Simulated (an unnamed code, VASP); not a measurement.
# BiTeBr in two plane-wave programs, part 2 of 2

Wanted: the spread between two codes on one cell, functional and k mesh. The cell is taken from a series of VASP runs on this material, whose earlier steps may have relaxed, scaled or displaced it; both programs get it as it stands.

VASP 6.6.1 and the unnamed code.

So far. Step 4 (Side by side): The walks stopped with 0.01 GPa left in the unnamed code and -0.01 GPa in VASP; each walk ends within a tolerance, so the volume difference is uncertain by about these residues over the bulk modulus, most in soft cells.

## Step 5: unnamed code: relaxation of cell and atoms, PBEsol with D3(BJ)

Level of this step: the unnamed code beside VASP: Kohn-Sham DFT, plane waves, PBEsol with D3(BJ) (unnamed code).

The relaxed volume is the usual yardstick between codes: its relative difference is about their pressure difference at one cell divided by the bulk modulus. The cell compared in this pair holds 95.50 Å³, against 102.82 Å³ for the pair before.

The cell is taken from a series of VASP runs on this material, whose earlier steps may have relaxed, scaled or displaced it; both programs get it as it stands.

Contents of input.yaml:

```yaml
crystal:
  lattice:
    - [4.2012533237, 0.0, 0.0]
    - [-2.1006266619, 3.6383921061, 0.0]
    - [0.0, 0.0, 6.2476640987]
  atoms:
    - { symbol: Bi, position: [0.0, 0.0, 0.0068875923] }
    - { symbol: Te, position: [0.3333333333, 0.6666666667, 0.2870341723] }
    - { symbol: Br, position: [0.6666666667, 0.3333333333, 0.7060782353] }
hamiltonian:
  xc: pbesol
  pseudopotentials: { kind: paw }
  dispersion: d3bj
kpoints:
  mp_grid: { grid: [6, 6, 4] }
scf:
  occupations: { method: gaussian, width: 0.03 }
relax:
  f_tol: 0.01
  max_steps: 60
  cell: { stress_tol: 0.05 }
output:
  forces: true
  stress: true
```

On the command line:

```
$ dft run input.yaml --threads 4 --pin off --max-ram 9216MiB --backend cpu --events-out ev --progress --plain --runs-dir out
```

Numbers of over 12 decimals in the logs are rounded to 6 here.

The program printed:

```text
[...]
Crystal: 3 atoms, lattice volume = 95.501 Å³
Basis set: ecut = 420 eV, 1851 PW (Γ), exchange–correlation on 60×60×90 points (8 copies of the dense FFT grid, shifted against one another)
Bands: 23, of which v1, the nominal top of the filled ones, is band 19 counted from 1 (18 counted from 0)
Symmetry: 6 space group operations
[...]
k-points: 24 of 144 (time reversal used)
[...]
P = ⅓ Tr σ = 0.0003 GPa (0.003 kbar)
--- Relaxed structure (3 steps of the walk, 2 accepted, 1 SCFs on fresh bases) ---
[...]
cell:  # Å, volume = 95.4795 Å³
    - [4.201326, 2.8868072664070342e-11, 0]
    - [-2.100663, 3.638455, 0]
    - [-1.1173832782330673e-19, 0, 6.246064]
  atoms:
    - { symbol: Bi, position: [0, 0, 0.00710905] }
    - { symbol: Te, position: [0.333333, 0.666667, 0.286773] }
    - { symbol: Br, position: [0.666667, 0.333333, 0.706118] }
[key lines of the parts left out:]
SCF converged after 5 iterations
Free energy (F): -21882.456176 eV
Fermi energy:    8.110084 eV
```

Run time: 5 s. Hardware: 4 threads of Arm Neoverse V2, shared host; peak memory 0.4 GiB.

## Step 6: VASP: relaxation of cell and atoms, PBEsol with D3(BJ)

The same cell, functional, mesh and smearing now go to VASP, with its own data sets and cutoff.

Contents of INCAR:

```
SYSTEM = BiTeBr
PREC = Accurate
ENCUT = 450
EDIFF = 1E-06
NELM = 100
ISMEAR = 0
SIGMA = 0.03
LREAL = .FALSE.
ALGO = Normal
GGA = PS
IVDW = 12
NBANDS = 20
LORBIT = 11
LWAVE = .FALSE.
LCHARG = .FALSE.
KPAR = 2
IBRION = 2
NSW = 50
ISIF = 3
EDIFFG = -0.004
```

Contents of POSCAR:

```
BiTeBr
1.0
    4.2012533237      0.0000000000      0.0000000000
   -2.1006266619      3.6383921061      0.0000000000
    0.0000000000      0.0000000000      6.2476640987
Bi Te Br
1 1 1
Direct
    0.0000000000      0.0000000000      0.0068875923
    0.3333333333      0.6666666667      0.2870341723
    0.6666666667      0.3333333333      0.7060782353
```

Contents of KPOINTS:

```
Automatic mesh
0
Gamma
6 6 4
0 0 0
```

The projector-augmented-wave data sets are Bi_d, Te and Br (PBE family, release 64).

On the command line:

```
$ mpirun -np 2 vasp_std
```

The program printed:

```text
[banner, memory and clock lines left out]
running    2 mpi-ranks, on    1 nodes
[...]
[... a notice as in an earlier step ...]

 LDA part: xc-table for (Slater+PW92), standard interpolation
 POSCAR, INCAR and KPOINTS ok, starting setup
[...]
entering main loop
       N       E                     dE             d eps       ncg     rms          rms(c)
DAV:   1     0.219066320454E+03    0.21907E+03   -0.11949E+04   960   0.120E+03
DAV:   2     0.845947653001E+01   -0.21061E+03   -0.20349E+03  1096   0.312E+02
DAV:   3    -0.107435352487E+02   -0.19203E+02   -0.18980E+02  1220   0.104E+02
DAV:   4    -0.112578898246E+02   -0.51435E+00   -0.51385E+00  1112   0.197E+01
[...]
DAV:  10    -0.110461998223E+02    0.10176E-04   -0.18567E-04  1264   0.810E-02    0.431E-02
DAV:  11    -0.110462190488E+02   -0.19226E-04   -0.56994E-05  1092   0.384E-02    0.179E-02
DAV:  12    -0.110462185407E+02    0.50808E-06   -0.48310E-06  1096   0.140E-02
   1 F= -.12141245E+02 E0= -.12141245E+02  d E =-.121412E+02
[...]
reached required accuracy - stopping structural energy minimisation
```

Hardware: 2 MPI ranks of AMD EPYC 7R43 (Zen 3), shared host.

OUTCAR, selected parts (step 6):

```text
 Edisp (eV)   -1.09503

  Total       0.00111     0.00111     0.00260    -0.00000     0.00000     0.00000
  in kB       0.01870     0.01870     0.04355    -0.00000     0.00000     0.00000
  external pressure =        0.03 kB  Pullay stress =        0.00 kB

 POSITION                                       TOTAL-FORCE (eV/Angst)
 -----------------------------------------------------------------------------------
      0.00000      0.00000      0.04303         0.000000     -0.000000      0.003234
     -0.00000      2.42559      1.79329        -0.000000      0.000000     -0.000030
      2.10063      1.21280      4.41134         0.000000     -0.000000     -0.003203
 -----------------------------------------------------------------------------------
    total drift:                                0.000000     -0.000000     -0.000285

  FREE ENERGIE OF THE ION-ELECTRON SYSTEM (eV)
  ---------------------------------------------------
  free  energy   TOTEN  =       -12.1412451176 eV

  energy  without entropy=      -12.1412451176  energy(sigma->0) =      -12.14124512

[... 2 parts as in an earlier step ...]

[... 2 further parts left out ...]
[key lines of the parts left out:]
E-fermi :   4.8510
```

## Step 7: Differences

The two programs side by side:

```tsv
quantity	unnamed code	VASP	difference
volume (Å³)	95.48	95.50	-0.02 %
edge a after relaxation, in the typed setting (Å)	4.201	4.201	+0.00 %
edge c after relaxation, in the typed setting (Å)	6.246	6.248	-0.03 %
```

The walks stopped with 0.00 GPa left in the unnamed code and 0.00 GPa in VASP; each walk ends within a tolerance, so the volume difference is uncertain by about these residues over the bulk modulus, most in soft cells.

## Step 8: Outcome

```
difference in volume (relaxation of cell and atoms, PBEsol)                                                    : -0.092 %
difference in edge c after relaxation, in the typed setting (relaxation of cell and atoms, PBEsol with D3(BJ)) : -0.026 %
```

The difference in volume is -0.092 % (relaxation of cell and atoms, PBEsol), within the 1.2 % picked in this series as the mark of a large difference, as far as the stopping tolerances let one tell. Such differences can come from data sets, numerical settings and the points named under the comparisons, not from the functional's error against experiment.

[Lines on the potential files, build, host, timing and source positions are cut from VASP's logs without a mark.]

[Logs are printed without paths, hosts, clocks, repeated set-up lines and the standing remarks that a program may print on its own settings, such as how far it seeks lower states.]

[Hosts, paths, dates, database ids (printed as entryN), source tags and the programs' standing remarks are cut or masked in the printed files.]
